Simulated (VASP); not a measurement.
Runs of VASP 6.6.1 on HoTl. The structure is that of space group Pm-3m (No. 221), or close to it. The cells are those of the table. 

| task | level | cell | gap on the mesh (eV) | pressure (GPa) | moment (μB) |
| --- | --- | --- | --- | --- | --- |
| electric field gradients | LDA | a = 3.735 Å, 2 atoms | none | -0.9 | 3.44 |
| electric field gradients | PBEsol | a = 3.685 Å, 2 atoms | none | 4.2 | 3.45 |
| single point | PBEsol | a = 3.735 Å, 2 atoms | none | (a) | 3.44 |
| electric field gradients | PBEsol | a = 3.735 Å, 2 atoms | none | (b) | 3.44 |

Alike in all rows: potentials or basis VASP PAW PBE potentials, release 64 (Ho, Tl_d); spin collinear, ferromagnetic start; k mesh 9 × 9 × 9; cutoff (eV) 520; smearing fermi-dirac 0.05 eV.

Problem. Estimate the missing entries.

Solution. (a) 1.6; (b) 1.5.

Caveats: the magnetic or orbital state may not be the lowest; the PAW data sets were made with another functional, which shifts forces and pressure a little; spin-orbit coupling is left out, which moves the levels of the heavy elements; semilocal functionals describe open f shells poorly, which spoils levels, moments and volumes; the cell stands under pressure (at least some runs).

A k mesh can miss the band edges, and the runs leave out spin-orbit coupling on Ho, Tl.

A gap of «none» marks levels without a gap at the run's occupations.

Run times: 4 timed runs behind this (inputs of 2 atoms) needed 62 s to 1.7 min of wall time each, on one MPI rank of Intel Xeon 6975P-C (Granite Rapids). For example: PBEsol single point, 62 s. Launch command: `mpirun -np 1 vasp_std > vasp.out`. The hosts were shared with other jobs, which can slow a run.
